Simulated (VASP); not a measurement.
# Y2C (R-3m) in VASP: notebook

Y2C is run at these levels: PBEsol; tasks: single point.

All numbers are computed with VASP 6.6.1; they aren't measurements. Logs are shortened: lines on timing, memory, paths and dates and some standing lists are left out, and cuts for length are marked.

**1. The cell of the first run**

Symmetry: R-3m, No. 166, trigonal system. The conventional cell has a = 3.505 Å, b = 3.505 Å, c = 17.744 Å, α = 90.00°, β = 90.00°, γ = 120.00°. Y (site symmetry 3m) has 3 C at 2.42 Å within 3.2 Å. C (site symmetry -3m) has 6 Y at 2.42 Å within 3.2 Å.

**2. Single point, PBEsol (20.97 Å³/atom)**

INCAR

```
SYSTEM = Y2C
PREC = Accurate ; ENCUT = 520
EDIFF = 1E-6 ; ISMEAR = 0
SIGMA = 0.1 ; LREAL = .False.
LASPH = .True. ; NELM = 100
ALGO = Normal ; ISIF = 2
LWAVE = .False. ; LCHARG = .True.
GGA = PS ; LELF = .True.
LVHAR = .True. ; NBANDS = 20
```

KPOINTS

```
regular mesh
0
Gamma
  12 12 12
  0 0 0
```

POSCAR

```
Y2C
1.0
    1.7522788556      1.0116786691      5.9146301560
   -1.7522788556      1.0116786691      5.9146301560
    0.0000000000     -2.0233573379      5.9146301561
Y C
2 1
Direct
    0.2581445841      0.2581445841      0.2581445841
    0.7418554159      0.7418554159      0.7418554159
    0.0000000000      0.0000000000      0.0000000000
```

Potentials or basis: VASP PAW PBE potentials, release 64 (Y_sv, C).

Command:

```bash
$ cat potpaw_PBE.64/Y_sv/POTCAR potpaw_PBE.64/C/POTCAR > POTCAR
$ mpirun -np 1 vasp_std > vasp.out
```

OUTCAR:

```text
SYSTEM = Y2C
   PREC = Accurate
   ENCUT = 520
   EDIFF = 1E-6
   ISMEAR = 0
   LREAL = .False.
   LASPH = .True.
   NELM = 100
   ISIF = 2
   GGA = PS

 ion  position               nearest neighbor table
   1  0.258  0.258  0.258-   3 2.42   3 2.42   3 2.42   2 3.35   2 3.35   2 3.35   2 3.83   2 3.83
                             2 3.83
   2  0.742  0.742  0.742-   3 2.42   3 2.42   3 2.42   1 3.35   1 3.35   1 3.35   1 3.83   1 3.83
                             1 3.83
   3  0.000  0.000  0.000-   2 2.42   2 2.42   1 2.42   1 2.42   2 2.42   1 2.42

  LATTYP: Found a trigonal (rhomboedric) cell.
 ALAT       =     6.2511458789
 COS(alpha) =     0.8428489928

  Lattice vectors:

 A1 = (   1.7522788556,   1.0116786691,   5.9146301560)
 A2 = (  -1.7522788556,   1.0116786691,   5.9146301560)
 A3 = (   0.0000000000,  -2.0233573379,   5.9146301561)

Analysis of symmetry for initial positions (statically):
=====================================================================
 Subroutine PRICEL returns:
 Original cell was already a primitive cell.

 Routine SETGRP: Setting up the symmetry group for a
 trigonal (rhombohedral) supercell.

 Subroutine GETGRP returns: Found 12 space group operations
 (whereof 12 operations were pure point group operations)
 out of a pool of 12 trial point group operations.

The static configuration has the point symmetry D_3d.

Analysis of symmetry for dynamics (positions and initial velocities):
=====================================================================
 Subroutine PRICEL returns:
 Original cell was already a primitive cell.

 Routine SETGRP: Setting up the symmetry group for a
 trigonal (rhombohedral) supercell.

 Subroutine GETGRP returns: Found 12 space group operations
 (whereof 12 operations were pure point group operations)
 out of a pool of 12 trial point group operations.

The dynamic configuration has the point symmetry D_3d.

 Subroutine INISYM returns: Found 12 space group operations
 (whereof 12 operations are pure point group operations),
 and found     1 'primitive' translations

----------------------------------------------------------------------------------------

                                     Primitive cell

  volume of cell :      62.9107

  direct lattice vectors                    reciprocal lattice vectors
     1.752278856  1.011678669  5.914630156     0.285342712  0.164742691  0.056357426
    -1.752278856  1.011678669  5.914630156    -0.285342712  0.164742691  0.056357426
     0.000000000 -2.023357338  5.914630156     0.000000000 -0.329485383  0.056357426

  length of vectors
     6.251145879  6.251145879  6.251145879     0.334270514  0.334270514  0.334270514

  position of ions in fractional coordinates (direct lattice)
     0.258144584  0.258144584  0.258144584
     0.741855416  0.741855416  0.741855416
     0.000000000  0.000000000  0.000000000

  ion indices of the primitive-cell ions
   primitive index   ion index
                 1           1
                 2           2
                 3           3

----------------------------------------------------------------------------------------

 KPOINTS: regular mesh

Automatic generation of k-mesh.
 Grid dimensions read from file:
 generate k-points for:   12   12   12

 Generating k-lattice:

  Cartesian coordinates                     Fractional coordinates (reciprocal lattice)
     0.023778559  0.013728558  0.004696452     0.083333333  0.000000000  0.000000000
    -0.023778559  0.013728558  0.004696452     0.000000000  0.083333333  0.000000000
     0.000000000 -0.027457115  0.004696452     0.000000000  0.000000000  0.083333333

  Length of vectors
     0.027855876  0.027855876  0.027855876

  Shift w.r.t. Gamma in fractional coordinates (k-lattice)
     0.000000000  0.000000000  0.000000000

 Subroutine IBZKPT returns following result:
 ===========================================

 Found    189 irreducible k-points:

 Following reciprocal coordinates:
            Coordinates               Weight
  0.000000  0.000000  0.000000      1.000000
  0.083333 -0.000000 -0.000000      6.000000
  0.166667 -0.000000 -0.000000      6.000000
  0.250000 -0.000000 -0.000000      6.000000
  0.333333 -0.000000 -0.000000      6.000000
  0.416667 -0.000000 -0.000000      6.000000
[... 16 lines left out ...]
  0.500000  0.166667 -0.000000     12.000000
 -0.416667  0.166667  0.000000     12.000000
 [... further k-points ...]
   k-points           NKPTS =    189   k-points in BZ     NKDIM =    189   number of bands    NBANDS=     20
   number of dos      NEDOS =    301   number of ions     NIONS =      3
   total plane-waves  NPLWV = 110592
   dimension x,y,z NGX =    48 NGY =   48 NGZ =   48
   dimension x,y,z NGXF=    96 NGYF=   96 NGZF=   96
   ions per type =               2   1
   NGX,Y,Z   is equivalent  to a cutoff of  12.77, 12.77, 12.77 a.u.
   NGXF,Y,Z  is equivalent  to a cutoff of  25.53, 25.53, 25.53 a.u.
 SYSTEM =  Y2C
   PREC   = accura    normal or accurate (medium, high low for compatibility)
   ISTART =      0    job   : 0-new  1-cont  2-samecut
   ICHARG =      2    charge: 1-file 2-atom 10-const
   ISPIN  =      1    spin polarized calculation?
   LNONCOLLINEAR =      F non collinear calculations
   LSORBIT =      F    spin-orbit coupling
   LASPH  =      T    aspherical Exc in radial PAW
   ENCUT  =  520.0 eV  38.22 Ry    6.18 a.u.  11.62 11.62 11.62*2*pi/ulx,y,z
   NELM   =    100;   NELMIN=  2; NELMDL= -5     # of ELM steps
   EDIFF  = 0.1E-05   stopping-criterion for ELM
   LREAL  =      F    real-space projection
   EDIFFG = 0.1E-04   stopping-criterion for IOM
   NSW    =      0    number of steps for IOM
   IBRION =     -1    ionic relax: 0-MD 1-quasi-New 2-CG
   NFREE  =      0    steps in history (QN), initial steepest desc. (CG)
   ISIF   =      2    stress and relaxation
   ISYM   =      2    0-nonsym 1-usesym 2-fastsym
   POTIM  = 0.5000    time-step for ionic-motion
   TEBEG  =    0.0;   TEEND  =   0.0 temperature during run
   PSTRESS=    0.0 pullay stress
   NELECT =      26.0000    total number of electrons
   NUPDOWN=      -1.0000    fix difference up-down
   EMIN   =  10.00;   EMAX   =-10.00  energy-range for DOS
   EFERMI =   0.00;   METHOD = LEGACY
   ISMEAR =     0;   SIGMA  =   0.10  broadening in eV -4-tet -1-fermi 0-gaus
   EFERMI_NEDOS =   21; number of points for ismear=-14 and -15
   IALGO  =     38    algorithm
   IMIX   =      4    mixing-type and parameters
     AMIX     =   0.40;   BMIX     =  1.00
     AMIX_MAG =   1.60;   BMIX_MAG =  1.00
  volume/ion in A,a.u.               =      20.97       141.51
  Fermi-wavevector in a.u.,A,eV,Ry     =   1.219432  2.304393 20.232072  1.487015
  Thomas-Fermi vector in A             =   2.354685
   LORBIT       =      0    0 simple, 1 ext, 2 COOP (PROOUT), +10 PAW based schemes
   GGA     = PS    functional components
   LHFCALC =     F    Hartree Fock is set to
   AEXX    =    0.0000 exact exchange contribution
   IVDW    =     0    specifies the selected vdW correction
   LEPSILON=     F    determine dielectric tensor
   LRPA    =     F    only Hartree local field effects (RPA)
 non-spin polarized calculation
 Gauss-broadening in eV      SIGMA  =   0.10
  energy-cutoff  :      520.00
  volume of cell :       62.91
 maximum number of plane-waves:      1737
   NGX = 23   NGY = 23   NGZ = 23

 number of electron      26.0000001 magnetization

 Free energy of the ion-electron system (eV)
  ---------------------------------------------------
  ext. energy  EPLUGINS =         0.00000000
  ---------------------------------------------------
  free energy    TOTEN  =       -24.23124760 eV

  energy without entropy =      -24.21444095  energy(sigma->0) =      -24.22284428

 E-fermi :   3.6302     XC(G=0): -10.3120

 val. band max:        3.6300567382   @ k =  -0.2500  -0.4167   0.0833
 cond. band min:       3.6357946337   @ k =  -0.2500  -0.4167   0.1667
 fundamental gap:      0.0057378956
 Fermi energy:         3.6301500341

 k-point     1 :       0.0000    0.0000    0.0000
  band No.  band energies     occupation
      1     -38.0214      2.00000
      2     -37.9230      2.00000
      3     -18.5337      2.00000
      4     -17.8285      2.00000
      5     -17.8285      2.00000
      6     -17.7442      2.00000
[... 12 lines left out ...]
     19       8.0151      0.00000
     20       8.7741      0.00000

 k-point     2 :       0.0833   -0.0000   -0.0000
  band No.  band energies     occupation
      1     -38.0155      2.00000
      2     -37.9203      2.00000
      3     -18.5169      2.00000
      4     -17.8772      2.00000
      5     -17.8408      2.00000
      6     -17.7874      2.00000
[... 12 lines left out ...]
     19       8.3740      0.00000
     20       8.9731      0.00000

 k-point     3 :       0.1667   -0.0000   -0.0000
  band No.  band energies     occupation
      1     -37.9991      2.00000
      2     -37.9131      2.00000
      3     -18.4716      2.00000
      4     -18.0020      2.00000
      5     -17.8991      2.00000
      6     -17.8736      2.00000
[... 12 lines left out ...]
     19       8.1459      0.00000
     20       9.0732      0.00000

 k-point     4 :       0.2500   -0.0000   -0.0000
  band No.  band energies     occupation
      1     -37.9757      2.00000
      2     -37.9043      2.00000
      3     -18.4191      2.00000
      4     -18.1616      2.00000
      5     -18.0317      2.00000
      6     -17.9168      2.00000
[... 12 lines left out ...]
     19       8.2248      0.00000
     20       9.0320      0.00000

 k-point     5 :       0.3333   -0.0000   -0.0000
  band No.  band energies     occupation
      1     -37.9502      2.00000
      2     -37.8973      2.00000
      3     -18.4231      2.00000
      4     -18.2950      2.00000
      5     -18.1068      2.00000
      6     -17.9588      2.00000
[... 12 lines left out ...]
     19       8.8891      0.00000
     20       9.0018      0.00000

 k-point     6 :       0.4167   -0.0000   -0.0000
  band No.  band energies     occupation
      1     -37.9284      2.00000
      2     -37.8952      2.00000
      3     -18.4978      2.00000
      4     -18.3751      2.00000
      5     -18.0770      2.00000
      6     -17.9888      2.00000
[... 12 lines left out ...]
     19       9.1328      0.00000
     20       9.6645      0.00000

 k-point     7 :       0.5000   -0.0000   -0.0000
  band No.  band energies     occupation
      1     -37.9184      2.00000
      2     -37.8964      2.00000
      3     -18.5335      2.00000
      4     -18.4057      2.00000
      5     -18.0372      2.00000
      6     -17.9996      2.00000
[... 12 lines left out ...]
     19       9.3025      0.00000
     20       9.4237      0.00000
[... 277 lines left out ...]
 k-point    20 :       0.2500    0.1667   -0.0000
  band No.  band energies     occupation
      1     -37.9834      2.00000
      2     -37.9084      2.00000
      3     -18.4325      2.00000
      4     -18.1002      2.00000
      5     -18.0023      2.00000
      6     -17.8937      2.00000
[... 12 lines left out ...]
     19       8.2468      0.00000
     20       9.4466      0.00000

 k-point    21 :       0.3333    0.1667    0.0000
  band No.  band energies     occupation
      1     -37.9624      2.00000
      2     -37.9013      2.00000
      3     -18.4065      2.00000
      4     -18.1953      2.00000
      5     -18.1071      2.00000
      6     -17.9199      2.00000
[... 12 lines left out ...]
     19       8.6792      0.00000
     20       9.5711      0.00000

 k-point    22 :       0.4167    0.1667   -0.0000
  band No.  band energies     occupation
      1     -37.9396      2.00000
      2     -37.8960      2.00000
      3     -18.4243      2.00000
      4     -18.2838      2.00000
      5     -18.1476      2.00000
      6     -17.9688      2.00000
[... 12 lines left out ...]
     19       8.9871      0.00000
     20       9.6697      0.00000

 k-point    23 :       0.5000    0.1667   -0.0000
  band No.  band energies     occupation
      1     -37.9201      2.00000
      2     -37.8948      2.00000
      3     -18.4665      2.00000
      4     -18.3466      2.00000
      5     -18.1411      2.00000
      6     -18.0366      2.00000
[... 12 lines left out ...]
     19       9.2516      0.00000
     20       9.4578      0.00000

 k-point    24 :      -0.4167    0.1667    0.0000
  band No.  band energies     occupation
      1     -37.9120      2.00000
      2     -37.8952      2.00000
      3     -18.4839      2.00000
      4     -18.3670      2.00000
      5     -18.1400      2.00000
      6     -18.0653      2.00000
[... 12 lines left out ...]
     19       8.9855      0.00000
     20       9.5878      0.00000

 [... further k-points ...]

------------------------ aborting loop because EDIFF is reached ----------------------------------------

  FORCE on cell =-STRESS in cart. coord.  units (eV):
  Direction    XX          YY          ZZ          XY          YZ          ZX
  --------------------------------------------------------------------------------------
  -------------------------------------------------------------------------------------
  Total        1.6134926      1.6134926      1.6363069      0.0000000     -0.0000000      0.0000000
  in kB       41.0915859     41.0915859     41.6726090      0.0000000     -0.0000000      0.0000000
  external PRESSURE =      41.2852602 kB  Pullay stress =       0.0000000 kB

 VOLUME and BASIS-vectors are now :
 -----------------------------------------------------------------------------
  energy-cutoff  :      520.00
  volume of cell :       62.91
      direct lattice vectors                 reciprocal lattice vectors
     1.752278856  1.011678669  5.914630156     0.285342712  0.164742691  0.056357426
    -1.752278856  1.011678669  5.914630156    -0.285342712  0.164742691  0.056357426
     0.000000000 -2.023357338  5.914630156     0.000000000 -0.329485383  0.056357426

 POSITION                                       TOTAL-FORCE (eV/Angst)
 -----------------------------------------------------------------------------------
      0.00000      0.00000      4.58049         0.000000      0.000000      0.011631
      0.00000      0.00000     13.16340         0.000000     -0.000000     -0.011631
      0.00000      0.00000      0.00000         0.000000     -0.000000     -0.000000
 -----------------------------------------------------------------------------------
    total drift:                                0.000000     -0.000000      0.000000

  FREE ENERGIE OF THE ION-ELECTRON SYSTEM (eV)
  ---------------------------------------------------
  free  energy   TOTEN  =       -24.2312475992 eV

  energy  without entropy=      -24.2144409526  energy(sigma->0) =      -24.22284428
```

Wall time 8.1 min (1 thread of AMD EPYC 7R13 (Zen 3), shared host); peak memory 0.47 GiB.

What came out:

| Quantity | Value |
| --- | --- |
| Free energy | -24.2312 eV |
| Pressure | 4.1 GPa |
| Largest force | 0.012 eV/Å |
| Band gap on the k mesh | zero (bands 13 and 14 overlap by 0.44 eV) |

Forces in eV/Å, atoms in the order of the input:
```
Y    0.000  0.000  0.012
Y    0.000  0.000 -0.012
C    0.000  0.000  0.000
```

Caveat: the cell stands under pressure; the PAW data sets were made with another functional, which shifts forces and pressure a little.

(Continued in part 2 of 3.)
